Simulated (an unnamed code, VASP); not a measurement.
**BP in two plane-wave programs**

One calculation is typed for both programs; each brings its own data sets. How far apart do they land? The cell is taken from a series of runs on this material, whose earlier steps may have relaxed, scaled, displaced or heated it; both programs get it as it stands.

Main program and level: unnamed code; plane waves, with VASP 6.6.1 beside it; LDA.

**1. The starting structure**

Symmetry: P6_3mc, No. 186, hexagonal system. Conventional cell: a = 3.188 Å, b = 3.188 Å, c = 5.290 Å, α = 90.00°, β = 90.00°, γ = 120.00°. B has 4 P at 1.96 to 1.98 Å nearest. Nearest to P lie 4 B at 1.96 to 1.98 Å. Farther neighbours are not listed.

**2. The unnamed code: G0W0 gap, LDA**

The unnamed code runs on its default PAW (the set named soft_2) files.

Quasiparticle shifts depend on high empty states and on the cores, so they are the hardest test of two PAW sets.

File input.yaml:

```yaml
crystal:
  lattice:
    - [3.1883156361, 0.0, 0.0]
    - [-1.5941578181, 2.7611623362, 0.0]
    - [0.0, 0.0, 5.29007353]
  atoms:
    - { symbol: B, position: [0.6666666667, 0.3333333333, 0.50040734] }
    - { symbol: B, position: [0.3333333333, 0.6666666667, 0.00040734] }
    - { symbol: P, position: [0.6666666667, 0.3333333333, 0.87459266] }
    - { symbol: P, position: [0.3333333333, 0.6666666667, 0.37459266] }
kpoints:
  mp_grid: { grid: [3, 3, 2] }
hamiltonian:
  xc: lda
scf:
  occupations: { method: fixed }
gw:
  n_empty_bands: 43
  ecut_chi: 114.29
  qp_bands: [v2, c2]
  qp_kpoints: [[0.0, 0.0, 0.0], [0.3333333333333, 0.3333333333333, 0.0]]
  screening: { model: contour_deformation }
```

Run with:

```
$ dft run input.yaml --threads 1 --pin off --max-ram 1382MiB --backend cpu --events-out ev --progress --plain --runs-dir out
```

Numbers of over 12 decimals in the logs are rounded to 6 here.

Output:

```text
Engine: dft, x86_64-unknown-linux-gnu
Pseudopotentials: kind: paw
Pseudopotential: B, paw, valence charge 3, recommended cutoff 420 eV (normal), B.paw
Pseudopotential: P, paw, valence charge 5, recommended cutoff 420 eV (normal), P.paw
Functional definition: SPW92
  exchange = slater_x
  correlation = pw_c
Crystal: 4 atoms, lattice volume = 46.571 Å³
Basis set: ecut = 420 eV, 917 PW (Γ)
Bands: 12, of which v1, the nominal top of the filled ones, is band 8 counted from 1 (7 counted from 0)
Symmetry: 12 space group operations
Space group: P63mc (ITA 186), of the structure as read, at distance tolerance 3.6e-5 Å
k-points: 6 of 18
Non-local potential: B, projectors of the file, l = 0: 2, l = 1: 2, l = 2: 1
Non-local potential: P, projectors of the file, l = 0: 2, l = 1: 2, l = 2: 2
PAW form: soft (Blöchl's): semilocal exchange-correlation on the pseudo side does not see the compensation charge
PAW frozen core: B, regenerated for the run's functional, and the local potential with it (the file was generated under x = pbe(κ = 0.804, μ = 0.219515), c = pbe(β = 0.066725))
PAW frozen core: P, regenerated for the run's functional, and the local potential with it (the file was generated under x = pbe(κ = 0.804, μ = 0.219515), c = pbe(β = 0.066725))
PAW one-centre angular grid: B, 110 points (default); XC on 64 Gauss nodes
PAW one-centre angular grid: P, 110 points (default); XC on 64 Gauss nodes
Initial density: superposition of atomic densities (neutral atoms: chi_scale 0, normalization atom), corrected by the library's trained network
Initial wavefunctions: pseudopotential atomic-orbital guess
Functional: x = slater, c = lda
SCF iter   1: F=—  HF=-1752.555434 eV  |F-HF|=—  |Δ(HF+E_count)|=         —  Δρ=7.43e-3  dr2=1.62e-2  ethr=1.77e-3  ⟨swp⟩=4.7  Hψ=419  notcnv=0  defer=9
preconditioner: auto → none  [insulator: Δε(μ)=0.905 eV  Ē_g=10.489 eV  n_scr=8 (ndim 8)  ℏωp=21.8 eV  f_vac=0.000  ε∞_Penn≈5.3]
SCF iter   2: F=—  HF=-1752.550313 eV  |F-HF|=—  |Δ(HF+E_count)|=   5.12e-3  Δρ=3.27e-3  dr2=2.65e-3  ethr=1.01e-4  ⟨swp⟩=2.3  Hψ=149  notcnv=0  defer=11
SCF iter   3: F=—  HF=-1752.549609 eV  |F-HF|=—  |Δ(HF+E_count)|=   7.04e-4  Δρ=8.40e-4  dr2=3.90e-4  ethr=1.66e-5  ⟨swp⟩=2.7  Hψ=128  notcnv=0  defer=11
SCF iter   4: F=—  HF=-1752.549488 eV  |F-HF|=—  |Δ(HF+E_count)|=   1.21e-4  Δρ=1.66e-4  dr2=7.94e-6  ethr=2.43e-6  ⟨swp⟩=2.3  Hψ=118  notcnv=0  defer=11
SCF iter   5: F=—  HF=-1752.549488 eV  |F-HF|=—  |Δ(HF+E_count)|=   2.31e-7  Δρ=3.32e-5  dr2=5.81e-7  ethr=4.97e-8  ⟨swp⟩=2.7  Hψ=119  notcnv=0  defer=7
SCF iter   6: F=-1752.549487 eV  HF=-1752.549487 eV  |F-HF|=1.45e-10  |Δ(HF+E_count)|=   1.86e-7  Δρ=3.40e-6  dr2=2.01e-9  ethr=6.25e-10  ⟨swp⟩=6.0  Hψ=357  notcnv=0
SCF 1 converged in 6 iterations: F = -1752.549487 eV  dr2 = 2.01e-9
  greatest PAW one-centre occupation: 0.765 electrons in one spin orbital (limit 2), on the P atom at site 3 (counted from 0), in its partial waves of l = 0
NSCF: frozen V_eff on 6 k-points
G₀W₀ screening: q 1/6
[... further progress lines ...]
NSCF: frozen V_eff on 1 k-points
NSCF: frozen V_eff on 1 k-points
SCF converged after 6 iterations
Free energy (F): -1752.549487 eV
Harris-Foulkes:  -1752.549487 eV  (|F-HF|=1.45e-10)
Internal energy: -1752.549487 eV  (E = F + TS)
E sigma→0 (E₀):  -1752.549487 eV
Fermi energy:    9.471652 eV
--- Per-component energies (eV) ---
  E_band       = 43.388864
  E_kinetic    = 246.781904
  E_local      = -142.724093  (includes V_loc(G=0)·N_el)
  E_nonlocal   = 93.333275
  E_hartree    = 35.272101
  E_xc         = -189.194900
  E_vxc        = -201.595275  (∫ρ·V_xc dr)
  E_paw        = -1225.411844  (= ΣΔE_a)
  E_vpaw       = -22.951162  (= ΣTr[D̂ρ^β])
  E_aug_tail   = -0.000001  (compensation charges beyond the density's cutoff)
  E_ewald      = -570.932300
  E_core_change = 0.326372  (= ΣΔE_core)
  E_smearing   = -0.000000  (= −TS)
  E_closure    = 0.000000  (closes the sum)
  Σ components = -1752.549487   (vs F -1752.549487, Δ=0.00e0)
--- Band table (eV; the first three rows and the last of 6) ---
  k-point 0: bands = [... 4 lower, 7.3545, 9.0215, 9.4717, 9.4717, 12.1540, 12.1540, 12.5992, 12.6375]
  k-point 1: bands = [... 4 lower, 8.1821, 8.1821, 8.1821, 8.1821, 13.0928, 13.0928, 13.5559, 13.5559]
  k-point 2: bands = [... 4 lower, 4.3689, 5.5038, 6.6231, 7.7760, 10.9234, 13.3850, 13.9440, 14.3566]
  k-point 5: bands = [... 4 lower, 2.9267, 2.9267, 6.6064, 6.6064, 12.5621, 12.5621, 14.1916, 14.1916]
--- G₀W₀: contour deformation, 6 samples at zero and on the imaginary axis and 1 off it, 18 q-points, 43 empty bands' worth ---
  eigenvalues of the whole cell's RPA ε∞ on this k-mesh (on a slab, of 1 + 4πα/V) = 9.3745, 14.5685, 14.5685; static W/v taken at q = 0 is 0.075842
  bands read: the sum over 51 bands ends inside a degenerate multiplet in 3 slots, whose members it reads at an even weight; the widest, k=1: bands 51 to 52 (counted from 1) at 1/2 each
    ik  band        ε_KS         Σx   Σc(E_QP)       V_xc       Z   E_QP_lin       E_QP  E_QP is
     0     7      9.4717   -17.1901     2.1298   -15.2468  0.7888     9.6579     9.6582  root
     0     8      9.4717   -17.1901     2.1298   -15.2468  0.7888     9.6579     9.6582  root
     0     9     12.1540    -8.1481    -4.4277   -13.5480  0.7899    13.1352    13.1262  root
     0    10     12.1540    -8.1481    -4.4277   -13.5480  0.7899    13.1352    13.1262  root
     4     7      4.4182   -16.9132     3.2767   -13.5721  0.7527     4.3538     4.3539  root
     4     8      4.6258   -16.8721     3.2129   -13.5647  0.7629     4.5312     4.5313  root
     4     9     10.3274    -6.1486    -4.0483   -10.8724  0.8090    11.0060    11.0029  root
     4    10     16.7180    -7.2018    -5.8667   -14.2525  0.7581    17.9006    17.9020  root
```

Run time: 1.9 s. Hardware: 1 thread of Intel Xeon 6975P-C (Granite Rapids), shared host; peak memory 0.33 GiB.

The column dr2 measures how far the density is from self-consistency, as an energy; F and HF (Harris–Foulkes) agree once it is small.

**3. VASP: G0W0 gap, LDA**

The same cell, functional (in two slightly different forms) and mesh now go to VASP, with its own data sets.

Lines of VASP's logs that name or quote its potential files are left out.

The run reads the wave functions of an earlier VASP run, which isn't shown here.

File INCAR:

```
SYSTEM = BP
PREC = Accurate
ENCUT = 340
ISMEAR = 0
SIGMA = 0.01
LREAL = .FALSE.
GGA = CA
NBANDS = 51
ALGO = EVGW0
NELMGW = 1
ENCUTGW = 114.29
NOMEGA = 64
PRECFOCK = Fast
NBANDSGW = 16
LWAVE = .FALSE.
LCHARG = .FALSE.
```

File POSCAR:

```
BP
1.0
    3.1883156361      0.0000000000      0.0000000000
   -1.5941578181      2.7611623362      0.0000000000
    0.0000000000      0.0000000000      5.2900735300
B P
2 2
Direct
    0.6666666667      0.3333333333      0.5004073400
    0.3333333333      0.6666666667      0.0004073400
    0.6666666667      0.3333333333      0.8745926600
    0.3333333333      0.6666666667      0.3745926600
```

File KPOINTS:

```
Automatic mesh
0
Gamma
3 3 2
0 0 0
```

PAW data sets: B_GW and P_GW (LDA family, release 64).

Run with:

```
$ export OMP_NUM_THREADS=6
$ mpirun -np 1 vasp_std
```

Output:

```text
[banner, memory and clock lines left out]
running    1 mpi-ranks, on    1 nodes
 distrk:  each k-point on    1 cores,    1 groups
 distr:  one band on    1 cores,    1 groups
 Offloading initialized ...    1 GPUs detected
 POSCAR found type information on POSCAR B P
 POSCAR found :  2 types and       4 ions
|                                                                             |
|           W    W    AA    RRRRR   N    N  II  N    N   GGGG   !!!           |
|           W    W   A  A   R    R  NN   N  II  NN   N  G    G  !!!           |
|           W    W  A    A  R    R  N N  N  II  N N  N  G       !!!           |
|           W WW W  AAAAAA  RRRRR   N  N N  II  N  N N  G  GGG   !            |
|           WW  WW  A    A  R   R   N   NN  II  N   NN  G    G                |
|           W    W  A    A  R    R  N    N  II  N    N   GGGG   !!!           |
|                                                                             |
|     The default for ENCUTGWSOFT is different in this version of VASP.       |
|     please manually set ENCUTGWSOFT =114.29 in the INCAR file.              |
|                                                                             |

 LDA part: xc-table for (Slater(with rela. corr.)+CA(PZ))
 , standard interpolation
 found WAVECAR, reading the header
 POSCAR, INCAR and KPOINTS ok, starting setup
 FFT: planning ... GRIDC
 FFT: planning ... GRID_SOFT
 FFT: planning ... GRID
 reading WAVECAR
 the WAVECAR file was read successfully
 initial charge from wavefunction

 The Fermi energy was updated, please check that it is located mid-gap
 values below the HOMO (VB) or above the LUMO (CB) will cause erroneous energies
 E-fermi :   7.8873

 calculate exact exchange contribution
 the WAVEDER file was read successfully
energies w=
    0.000    0.000    0.379    0.000    0.758    0.000    1.134    0.000
    1.509    0.000    1.879    0.000    2.246    0.000    2.609    0.000
    2.967    0.000    3.320    0.000    3.668    0.000    4.011    0.000
    4.350    0.000    4.684    0.000    5.014    0.000    5.340    0.000
    5.662    0.000    5.982    0.000    6.299    0.000    6.615    0.000
    6.930    0.000    7.244    0.000    7.559    0.000    7.875    0.000
    8.194    0.000    8.515    0.000    8.840    0.000    9.169    0.000
    9.505    0.000    9.847    0.000   10.199    0.000   10.559    0.000
   10.931    0.000   11.316    0.000   11.715    0.000   12.131    0.000
   12.567    0.000   13.025    0.000   13.508    0.000   14.021    0.000
   14.566    0.000   15.149    0.000   15.777    0.000   16.455    0.000
   17.193    0.000   18.001    0.000   18.891    0.000   19.878    0.000
   20.982    0.000   22.227    0.000   23.644    0.000   25.272    0.000
   27.168    0.000   29.403    0.000   32.079    0.000   35.342    0.000
   39.407    0.000   44.611    0.000   51.502    0.000   61.048    0.000
   75.126    0.000   97.913    0.000  140.998    0.000  252.837    0.000
 responsefunction array rank=     135
 LDA part: xc-table for (Slater(with rela. corr.)+CA(PZ))
 , standard interpolation

 allocating  64 responsefunctions rank=   135
 shmem allocating  64 responsefunctions rank=   135
 response function shared by NCSHMEM nodes    1
 Doing            64  frequencies on each core in blocks of            64
NQ=   1    0.0000    0.0000    0.0000,
|.........|.........|.........|.........|.........|.........|.........|.........
 performed         22000 updates of chi_q(r,r)
 total number of BLAS operations          3.23 Gflops
NQ=   2    0.3333    0.0000    0.0000,
|.........|.........|.........|.........|.........|.........|.........|.........
 performed         63000 updates of chi_q(r,r)
 total number of BLAS operations          8.79 Gflops
NQ=   3    0.3333    0.3333    0.0000,
|.........|.........|.........|.........|.........|.........|.........|.........
 performed         91000 updates of chi_q(r,r)
 total number of BLAS operations         12.98 Gflops
NQ=   4    0.0000    0.0000    0.5000,
|.........|.........|.........|.........|.........|.........|.........|.........
 performed        113000 updates of chi_q(r,r)
 total number of BLAS operations         15.98 Gflops
NQ=   5    0.3333    0.0000    0.5000,
|.........|.........|.........|.........|.........|.........|.........|.........
 performed        154000 updates of chi_q(r,r)
 total number of BLAS operations         21.28 Gflops
NQ=   6    0.3333    0.3333    0.5000,
|.........|.........|.........|.........|.........|.........|.........|.........
 performed        182000 updates of chi_q(r,r)
 total number of BLAS operations         24.93 Gflops
 resolving degeneracies of screened two electron integrals

 calculate QP shifts <psi_nk| G(iteration)W_0 |psi_nk>: iteration 1
 entering main loop
```

OUTCAR, selected parts (step 3):

```text
ion  position               nearest neighbor table
   1  0.667  0.333  0.500-   4 1.96   4 1.96   4 1.96   3 1.98
   2  0.333  0.667  0.000-   3 1.96   3 1.96   3 1.96   4 1.98
   3  0.667  0.333  0.875-   2 1.96   2 1.96   2 1.96   1 1.98
   4  0.333  0.667  0.375-   1 1.96   1 1.96   1 1.96   2 1.98

  LATTYP: Found a hexagonal cell.
 ALAT       =     3.1883156361
 C/A-ratio  =     1.6592063440

 Subroutine GETGRP returns: Found 12 space group operations
 (whereof  6 operations were pure point group operations)

The static configuration has the point symmetry C_3v.
 The point group associated with its full space group is C_6v.

 Found      6 irreducible k-points:

   k-points           NKPTS =      6   k-points in BZ     NKDIM =     18   number of bands    NBANDS=     51

   dimension x,y,z NGX =    20 NGY =   20 NGZ =   32
   dimension x,y,z NGXF=    40 NGYF=   40 NGZF=   64

   ENCUT  =  340.0 eV  24.99 Ry    5.00 a.u.   4.79  4.79  7.95*2*pi/ulx,y,z

   NELECT =      16.0000    total number of electrons

  energy-cutoff  :      340.00
  volume of cell :       46.57
      direct lattice vectors                 reciprocal lattice vectors
     3.188315636  0.000000000  0.000000000     0.313645233  0.181083160 -0.000000000
    -1.594157818  2.761162336  0.000000000     0.000000000  0.362166319  0.000000000
     0.000000000  0.000000000  5.290073530     0.000000000 -0.000000000  0.189033289

 k-points in reciprocal lattice and weights: Automatic mesh
   0.00000000  0.00000000  0.00000000       0.056
   0.33333333  0.00000000  0.00000000       0.333
   0.33333333  0.33333333  0.00000000       0.111
   0.00000000  0.00000000  0.50000000       0.056
   0.33333333  0.00000000  0.50000000       0.333
   0.33333333  0.33333333  0.50000000       0.111

 E-fermi :   7.8873

 QP shifts <psi_nk| G(iteration)W_0 |psi_nk>: iteration 1
 for sc-GW calculations column KS-energies equals QP-energies in previous step
 and V_xc(KS)=  KS-energies - (<T + V_ion + V_H > + <T+V_H+V_ion>^1  + <V_x>^1)
 k-point   1 :       0.0000    0.0000    0.0000
  band No.  KS-energies  QP-energies   sigma(KS)   V_xc(KS)     V^pw_x(r,r')   Z            occupation Imag(sigma)
    ...
      5       5.3450       5.3413     -13.2274     -13.2226     -16.0528       0.7700       2.0000       0.0754
      6       7.0129       7.2584     -13.0876     -13.4002     -14.9395       0.7853       2.0000       0.0528
      7       7.4630       7.6511     -13.4122     -13.6517     -15.5995       0.7851       2.0000       0.0554
      8       7.4630       7.6511     -13.4122     -13.6517     -15.5995       0.7851       2.0000       0.0554
      9      10.1422      11.1235     -10.8423     -12.0964      -6.7023       0.7825       0.0000      -0.0787
     10      10.1422      11.1235     -10.8423     -12.0964      -6.7023       0.7825       0.0000      -0.0787
     11      10.5899      11.6202     -10.9678     -12.2884      -6.7135       0.7802       0.0000      -0.0838
     12      10.6348      11.5352     -11.1127     -12.2696      -6.5185       0.7783       0.0000      -0.0914
    ...

 k-point   2 :       0.3333    0.0000    0.0000
  band No.  KS-energies  QP-energies   sigma(KS)   V_xc(KS)     V^pw_x(r,r')   Z            occupation Imag(sigma)
    ...
      5       2.3618       2.2045     -13.1539     -12.9452     -16.6996       0.7537       2.0000       0.1507
      6       3.4938       3.3958     -12.9102     -12.7810     -16.1714       0.7592       2.0000       0.1008
      7       4.6126       4.6803     -12.5427     -12.6298     -14.8948       0.7769       2.0000       0.0700
      8       5.7668       5.8232     -13.2202     -13.2926     -15.8058       0.7793       2.0000       0.0710
      9       8.9124       9.7008     -10.2769     -11.2737      -6.1569       0.7909       0.0000      -0.0702
     10      11.3734      12.3632     -10.4569     -11.7253      -5.9207       0.7803       0.0000      -0.0950
     11      11.9325      12.9641     -10.6999     -12.0236      -6.2212       0.7793       0.0000      -0.1005
     12      12.3466      13.2596     -10.3549     -11.5171      -5.8466       0.7856       0.0000      -0.1046
    ...

 k-point   3 :       0.3333    0.3333    0.0000
  band No.  KS-energies  QP-energies   sigma(KS)   V_xc(KS)     V^pw_x(r,r')   Z            occupation Imag(sigma)
    ...
      5       0.1475      -0.1429     -13.3597     -12.9662     -17.9701       0.7378       2.0000       0.3086
      6       2.4068       2.3243     -12.4222     -12.3132     -15.6541       0.7572       2.0000       0.1227
      7       2.4068       2.3243     -12.4222     -12.3132     -15.6541       0.7572       2.0000       0.1227
      8       2.6141       2.5040     -12.4565     -12.3119     -15.6183       0.7614       2.0000       0.1185
      9       8.3116       9.0005      -9.5152     -10.3738      -5.6488       0.8024       0.0000      -0.0619
     10      14.7145      15.9300     -11.1435     -12.7406      -5.7109       0.7610       0.0000      -0.2041
     11      14.7145      15.9300     -11.1435     -12.7406      -5.7109       0.7610       0.0000      -0.2041
     12      15.0024      15.9892     -10.2859     -11.5503      -5.3959       0.7804       0.0000      -0.1699
    ...

 k-point   4 :       0.0000    0.0000    0.5000
  band No.  KS-energies  QP-energies   sigma(KS)   V_xc(KS)     V^pw_x(r,r')   Z            occupation Imag(sigma)
    ...
      5       6.1730       6.2470     -13.2413     -13.3364     -15.7620       0.7776       2.0000       0.0674
      6       6.1730       6.2470     -13.2413     -13.3364     -15.7620       0.7776       2.0000       0.0674
      7       6.1730       6.2470     -13.2413     -13.3364     -15.7620       0.7776       2.0000       0.0674
      8       6.1730       6.2470     -13.2413     -13.3364     -15.7620       0.7776       2.0000       0.0674
      9      11.0885      12.0659     -11.0867     -12.3425      -6.5447       0.7783       0.0000      -0.0977
     10      11.0885      12.0659     -11.0867     -12.3425      -6.5447       0.7783       0.0000      -0.0977
     11      11.5446      12.5974     -10.8070     -12.1586      -6.3264       0.7790       0.0000      -0.0980
     12      11.5446      12.5974     -10.8070     -12.1586      -6.3264       0.7790       0.0000      -0.0980
    ...

[... 2 further parts left out ...]
```

**4. Comparison**

Known differences besides the potentials themselves: the two LDA forms differ slightly; fixed occupations in the unnamed code, narrow Gaussian smearing in VASP; the cutoff is 420 eV in the unnamed code and 340 eV in VASP; VASP's log shows a relativistic correction to its local exchange, the unnamed code's none; the unnamed code integrates over frequency by contour deformation, VASP on a grid of NOMEGA points; the unnamed code's G0W0 levels solve the quasiparticle equation, VASP's are linearised. Total energies have different zeros and are not compared.

Compared:

```csv
quantity,unnamed code,VASP,difference
G0W0 gap on the mesh (eV),1.34,1.35,0.00
Kohn-Sham gap under it (eV),0.86,0.85,+0.01
```

**5. Results**

```
difference in G0W0 gap on the mesh (G0W0 gap, LDA) : -0.0047 eV
```

The difference in G0W0 gap on the mesh is -0.0047 eV (G0W0 gap, LDA). Such differences can come from data sets, numerical settings and the points named under the comparisons, not from the functional's error against experiment.

[Lines on the potential files, build, host, timing and source positions are cut from VASP's logs without a mark.]

[Logs are printed without paths, hosts, clocks, repeated set-up lines and the standing remarks that a program may print on its own settings, such as how far it seeks lower states.]

[Hosts, paths, dates, database ids (printed as entryN), source tags and the programs' standing remarks are cut or masked in the printed files.]

[VASP runs that did not converge can be left out without a line of their own.]
